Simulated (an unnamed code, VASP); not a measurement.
# MoSe2 in two plane-wave programs, part 2 of 2

Aim: how closely do two programs agree when they are given the same cell, functional and k mesh? The structure shown is the end of the unnamed-code relaxation below.

VASP 6.6.1 and the unnamed code.

So far. Step 4 (Differences): The largest component of a force difference here is 40 meV/Å. A gap on the mesh is an upper bound, since the band edges may lie between its points.

## 5. The unnamed code: relaxation, PBE with D3(BJ)

Level of this step: the unnamed code beside VASP: Kohn-Sham DFT, plane waves, PBE with D3(BJ) (unnamed code).

This run makes the geometry at which the two programs are then compared. The cell compared in this pair holds 115.36 Å³, against 118.39 Å³ for the pair before.

The structure compared here is the end of the unnamed-code relaxation.

Contents of input.yaml:

```yaml
crystal:
  lattice:
    - [3.3012339425, 0.0, 0.0]
    - [-1.6506169712, 2.858952458, 0.0]
    - [0.0, 0.0, 12.35105559]
  atoms:
    - { symbol: Mo, position: [0.3333333, 0.6666667, 0.25] }
    - { symbol: Mo, position: [0.6666667, 0.3333333, 0.75] }
    - { symbol: Se, position: [0.3333333, 0.6666667, 0.6185384] }
    - { symbol: Se, position: [0.6666667, 0.3333333, 0.1185384] }
    - { symbol: Se, position: [0.3333333, 0.6666667, 0.8814616] }
    - { symbol: Se, position: [0.6666667, 0.3333333, 0.3814616] }
kpoints:
  mp_grid: { grid: [10, 10, 3] }
scf:
  occupations: { method: fermi_dirac, width: 0.02 }
hamiltonian:
  xc: pbe
  pseudopotentials: { kind: paw, paw: { folder: soft_1 } }
  dispersion: d3bj
basis:
  ecutwfc: 600
output:
  forces: true
  stress: true
relax:
  f_tol: 0.005
  max_steps: 70
  cell: { stress_tol: 0.02, p_target: 0, fix: [c, alpha, beta, gamma] }
```

Launch:

```bash
$ dft run input.yaml --threads 4 --pin off --max-ram 10240MiB --backend cpu --events-out ev --progress --plain --runs-dir out
```

Numbers of over 12 decimals in the logs are rounded to 6 here.

Log:

```text
[...]
Crystal: 6 atoms, lattice volume = 116.570 Å³
Basis set: ecut = 600 eV, 3925 PW (Γ), exchange–correlation on 54×54×200 points (8 copies of the dense FFT grid, shifted against one another)
Bands: 56, of which v1, the nominal top of the filled ones, is band 46 counted from 1 (45 counted from 0)
Symmetry: 8 space group operations
k-points: 62 of 300
[...]
- [3.283983, -2.871667285368566e-11, 0]
    - [-1.641992, 2.844013, 0]
    - [0, 0, 12.35105559]
  atoms:
    - { symbol: Mo, position: [0.333333, 0.666667, 0.250000] }
    - { symbol: Mo, position: [0.666667, 0.333333, 0.750000] }
    - { symbol: Se, position: [0.333333, 0.666667, 0.615252] }
    - { symbol: Se, position: [0.666667, 0.333333, 0.115252] }
    - { symbol: Se, position: [0.333333, 0.666667, 0.884748] }
    - { symbol: Se, position: [0.666667, 0.333333, 0.384748] }
[key lines of the parts left out:]
SCF converged after 7 iterations
Free energy (F): -31795.264056 eV
Fermi energy:    13.409971 eV
P = ⅓ Tr σ = 0.8120 GPa (8.120 kbar)
```

Together with a second run for the bands (not shown), it took 46 s on 4 threads of Arm Neoverse V1, shared host.

## 6. VASP: single point, PBE with D3(BJ), pair 2

The same cell, functional, mesh and smearing now go to VASP, with its own data sets.

Contents of INCAR:

```
SYSTEM = MoSe2
PREC = Accurate
ENCUT = 500
EDIFF = 1E-06
NELM = 120
ISMEAR = -1
SIGMA = 0.02
LREAL = .FALSE.
ALGO = Normal
GGA = PE
IVDW = 12
NBANDS = 32
LASPH = .TRUE.
LORBIT = 11
LWAVE = .FALSE.
LCHARG = .FALSE.
ISIF = 2
GGA_COMPAT = .FALSE.
EFERMI = MIDGAP
KPAR = 2
```

Contents of POSCAR:

```
MoSe2
1.0
    3.2839832741      0.0000000000      0.0000000000
   -1.6419916370      2.8440129410      0.0000000000
    0.0000000000      0.0000000000     12.3510555900
Mo Se
2 4
Direct
    0.3333333131      0.6666666869      0.2500000000
    0.6666666869      0.3333333131      0.7500000000
    0.3333333536      0.6666666464      0.6152524809
    0.6666666464      0.3333333536      0.1152524809
    0.3333333536      0.6666666464      0.8847475191
    0.6666666464      0.3333333536      0.3847475191
```

Contents of KPOINTS:

```
Automatic mesh
0
Gamma
10 10 3
0 0 0
```

The projector-augmented-wave data sets are Mo_sv and Se (PBE family, release 64).

Launch:

```bash
$ mpirun -np 2 vasp_std
```

Log:

```text
[... set-up lines as in an earlier step ...]
 entering main loop
       N       E                     dE             d eps       ncg     rms          rms(c)
DAV:   1     0.426227624115E+03    0.42623E+03   -0.28595E+04  2016   0.148E+03
DAV:   2    -0.181329544926E+02   -0.44436E+03   -0.43290E+03  2208   0.372E+02
DAV:   3    -0.411208546219E+02   -0.22988E+02   -0.22765E+02  2248   0.728E+01
DAV:   4    -0.416054684424E+02   -0.48461E+00   -0.48225E+00  2240   0.101E+01
[...]
DAV:  12    -0.397042372582E+02    0.23903E-04   -0.28562E-04  2288   0.957E-02    0.168E-02
DAV:  13    -0.397042502844E+02   -0.13026E-04   -0.35477E-05  2136   0.315E-02    0.155E-02
DAV:  14    -0.397042502638E+02    0.20570E-07   -0.96813E-06  2112   0.165E-02
   1 F= -.42657950E+02 E0= -.42657950E+02  d E =-.417676E-08
```

From OUTCAR (step 6):

```text
 Edisp (eV)   -2.95370

  Total       0.20184     0.20184     2.01183     0.00000    -0.00000     0.00000
  in kB       2.80335     2.80335    27.94256     0.00000    -0.00000     0.00000
  external pressure =       11.18 kB  Pullay stress =        0.00 kB

 POSITION                                       TOTAL-FORCE (eV/Angst)
 -----------------------------------------------------------------------------------
     -0.00000      1.89601      3.08776         0.000000      0.000000      0.000000
      1.64199      0.94800      9.26329        -0.000000      0.000000      0.000000
      0.00000      1.89601      7.59902         0.000000      0.000000     -0.037012
      1.64199      0.94800      1.42349        -0.000000      0.000000     -0.037012
      0.00000      1.89601     10.92757         0.000000     -0.000000      0.037012
      1.64199      0.94800      4.75204        -0.000000      0.000000      0.037012
 -----------------------------------------------------------------------------------
    total drift:                               -0.000079      0.000046     -0.000002

  FREE ENERGIE OF THE ION-ELECTRON SYSTEM (eV)
  ---------------------------------------------------
  free  energy   TOTEN  =       -42.6579495469 eV

  energy  without entropy=      -42.6579495428  energy(sigma->0) =      -42.65794954

[... 1 part as in an earlier step ...]

[... 2 further parts left out ...]
[key lines of the parts left out:]
E-fermi :   7.4829
```

The run ends at a pressure of 1.12 GPa, with forces up to 0.037 eV/Å.

## 7. Differences

What differs besides the data sets and the points named for the pairs above, as far as they apply: the data sets hold 92 valence electrons in the unnamed code (on its PAW soft_1 files) and 52 in VASP. Total energies have different zeros and are not compared.

The two programs side by side:

```csv
quantity,unnamed code,VASP,difference
pressure (GPa),0.81,1.12,-0.31
gap on the k mesh (eV),0.599,0.593,+0.006
```

The largest component of a force difference here is 39 meV/Å. A gap on the mesh is an upper bound, since the band edges may lie between its points.

## 8. The unnamed code: relaxation, PBE with D3(BJ)

This run makes the geometry at which the two programs are then compared. The cell compared in this pair holds 116.34 Å³, against 115.36 Å³ for the pair before.

The structure compared here is the end of the unnamed-code relaxation.

input.yaml: that of step 5 with these lines changed.

```diff
@@ -2,5 +2,5 @@
   lattice:
-    - [3.3012339425, 0.0, 0.0]
-    - [-1.6506169712, 2.858952458, 0.0]
-    - [0.0, 0.0, 12.35105559]
+    - [3.293042295, 0.0, 0.0]
+    - [-1.6465211475, 2.8518582832, 0.0]
+    - [0.0, 0.0, 12.47838606]
   atoms:
```

Launch:

```bash
$ dft run input.yaml --threads 4 --pin off --max-ram 10240MiB --backend cpu --events-out ev --progress --plain --runs-dir out
```

Log:

```text
[...]
Crystal: 6 atoms, lattice volume = 117.188 Å³
Basis set: ecut = 600 eV, 3985 PW (Γ), exchange–correlation on 54×54×200 points (8 copies of the dense FFT grid, shifted against one another)
Bands: 56, of which v1, the nominal top of the filled ones, is band 46 counted from 1 (45 counted from 0)
Symmetry: 8 space group operations
k-points: 62 of 300
[...]
- [3.281063, 2.813752034176545e-19, 0]
    - [-1.640532, 2.841484, 0]
    - [0, 0, 12.47838606]
  atoms:
    - { symbol: Mo, position: [0.333333, 0.666667, 0.250000] }
    - { symbol: Mo, position: [0.666667, 0.333333, 0.75] }
    - { symbol: Se, position: [0.333333, 0.666667, 0.616330] }
    - { symbol: Se, position: [0.666667, 0.333333, 0.116330] }
    - { symbol: Se, position: [0.333333, 0.666667, 0.883670] }
    - { symbol: Se, position: [0.666667, 0.333333, 0.383670] }
[key lines of the parts left out:]
SCF converged after 7 iterations
Free energy (F): -31795.278486 eV
Fermi energy:    13.229157 eV
P = ⅓ Tr σ = 0.5042 GPa (5.042 kbar)
```

Together with a second run for the bands (not shown), it took 46 s on 4 threads of Arm Neoverse V1, shared host.

## 9. VASP: single point, PBE with D3(BJ), pair 3

The same cell, functional, mesh and smearing now go to VASP, with its own data sets.

INCAR is that of step 6.

Contents of POSCAR:

```
MoSe2
1.0
    3.2810633384      0.0000000000      0.0000000000
   -1.6405316692      2.8414842025      0.0000000000
    0.0000000000      0.0000000000     12.4783860600
Mo Se
2 4
Direct
    0.3333333379      0.6666666621      0.2500000000
    0.6666666621      0.3333333379      0.7500000000
    0.3333333288      0.6666666712      0.6163300058
    0.6666666712      0.3333333288      0.1163300058
    0.3333333288      0.6666666712      0.8836699942
    0.6666666712      0.3333333288      0.3836699942
```

KPOINTS is that of step 6.

Launch:

```bash
$ mpirun -np 2 vasp_std
```

Log:

```text
[... set-up lines as in an earlier step ...]
 entering main loop
       N       E                     dE             d eps       ncg     rms          rms(c)
DAV:   1     0.432977156806E+03    0.43298E+03   -0.28572E+04  2008   0.148E+03
DAV:   2    -0.182723462298E+02   -0.45125E+03   -0.44063E+03  2248   0.371E+02
DAV:   3    -0.411940827887E+02   -0.22922E+02   -0.22640E+02  2264   0.734E+01
DAV:   4    -0.416539834331E+02   -0.45990E+00   -0.45873E+00  2208   0.100E+01
[...]
DAV:  13    -0.397450645285E+02   -0.13628E-04   -0.36429E-05  2160   0.320E-02    0.152E-02
DAV:  14    -0.397450645999E+02   -0.71406E-07   -0.10000E-05  2104   0.169E-02    0.278E-03
DAV:  15    -0.397450645584E+02    0.41467E-07   -0.31169E-07  1384   0.318E-03
   1 F= -.42672878E+02 E0= -.42672878E+02  d E =-.107829E-08
```

Hardware: 2 MPI ranks of Intel Xeon Platinum 8375C at 2.90GHz (Ice Lake), shared host.

Parts of OUTCAR (step 9):

```text
 Edisp (eV)   -2.92781

  Total       0.20666     0.20666     1.34837     0.00000     0.00000     0.00000
  in kB       2.84610     2.84610    18.56959     0.00000     0.00000     0.00000
  external pressure =        8.09 kB  Pullay stress =        0.00 kB

 POSITION                                       TOTAL-FORCE (eV/Angst)
 -----------------------------------------------------------------------------------
      0.00000      1.89432      3.11960         0.000000     -0.000000      0.000000
      1.64053      0.94716      9.35879        -0.000000      0.000000      0.000000
     -0.00000      1.89432      7.69080         0.000000     -0.000000     -0.039125
      1.64053      0.94716      1.45161        -0.000000      0.000000     -0.039125
     -0.00000      1.89432     11.02678         0.000000     -0.000000      0.039125
      1.64053      0.94716      4.78758         0.000000      0.000000      0.039125
 -----------------------------------------------------------------------------------
    total drift:                               -0.000018      0.000010     -0.000000

  FREE ENERGIE OF THE ION-ELECTRON SYSTEM (eV)
  ---------------------------------------------------
  free  energy   TOTEN  =       -42.6728783686 eV

  energy  without entropy=      -42.6728783676  energy(sigma->0) =      -42.67287837

[... 1 part as in an earlier step ...]

[... 2 further parts left out ...]
[key lines of the parts left out:]
E-fermi :   7.3525
```

The run ends at a pressure of 0.81 GPa, with forces up to 0.039 eV/Å.

## 10. Differences

What differs besides the data sets and the points named for the pairs above, as far as they apply: the data sets hold 92 valence electrons in the unnamed code (on its PAW soft_1 files) and 52 in VASP. Total energies have different zeros and are not compared.

Compared:

```csv
quantity,unnamed code,VASP,difference
pressure (GPa),0.50,0.81,-0.30
gap on the k mesh (eV),0.655,0.649,+0.005
```

The largest component of a force difference here is 39 meV/Å. A gap on the mesh is an upper bound, since the band edges may lie between its points.

## 11. Results

```json
{
 "r.m.s. force difference (single point, PBE with D3(BJ), pair 1)": "19 meV/Å",
 "r.m.s. force difference (single point, PBE with D3(BJ), pair 2)": "18 meV/Å",
 "r.m.s. force difference (single point, PBE with D3(BJ), pair 3)": "19 meV/Å"
}
```

What this shows: The r.m.s. force difference is 19 meV/Å (single point, PBE with D3(BJ), pair 1), beyond the 12 meV/Å picked in this series as the mark of a large difference. The data sets hold unlike numbers of valence electrons (92 in the unnamed code and 52 in VASP), so part of the differences may come from the potentials. What causes the difference of the single point, PBE with D3(BJ), pair 1 pair stays open here. What causes the difference of the single point, PBE with D3(BJ), pair 2 pair stays open here. What causes the difference of the single point, PBE with D3(BJ), pair 3 pair stays open here. 3 further pairs of this series are not shown here. How closely two codes agree says nothing of how well the functional describes the real material.

[Lines on the potential files, build, host, timing and source positions are cut from VASP's logs without a mark.]

[Logs are printed without paths, hosts, clocks, repeated set-up lines and the standing remarks that a program may print on its own settings, such as how far it seeks lower states.]

[Hosts, paths, dates, database ids (printed as entryN), source tags and the programs' standing remarks are cut or masked in the printed files.]

[VASP runs that did not converge can be left out without a line of their own.]
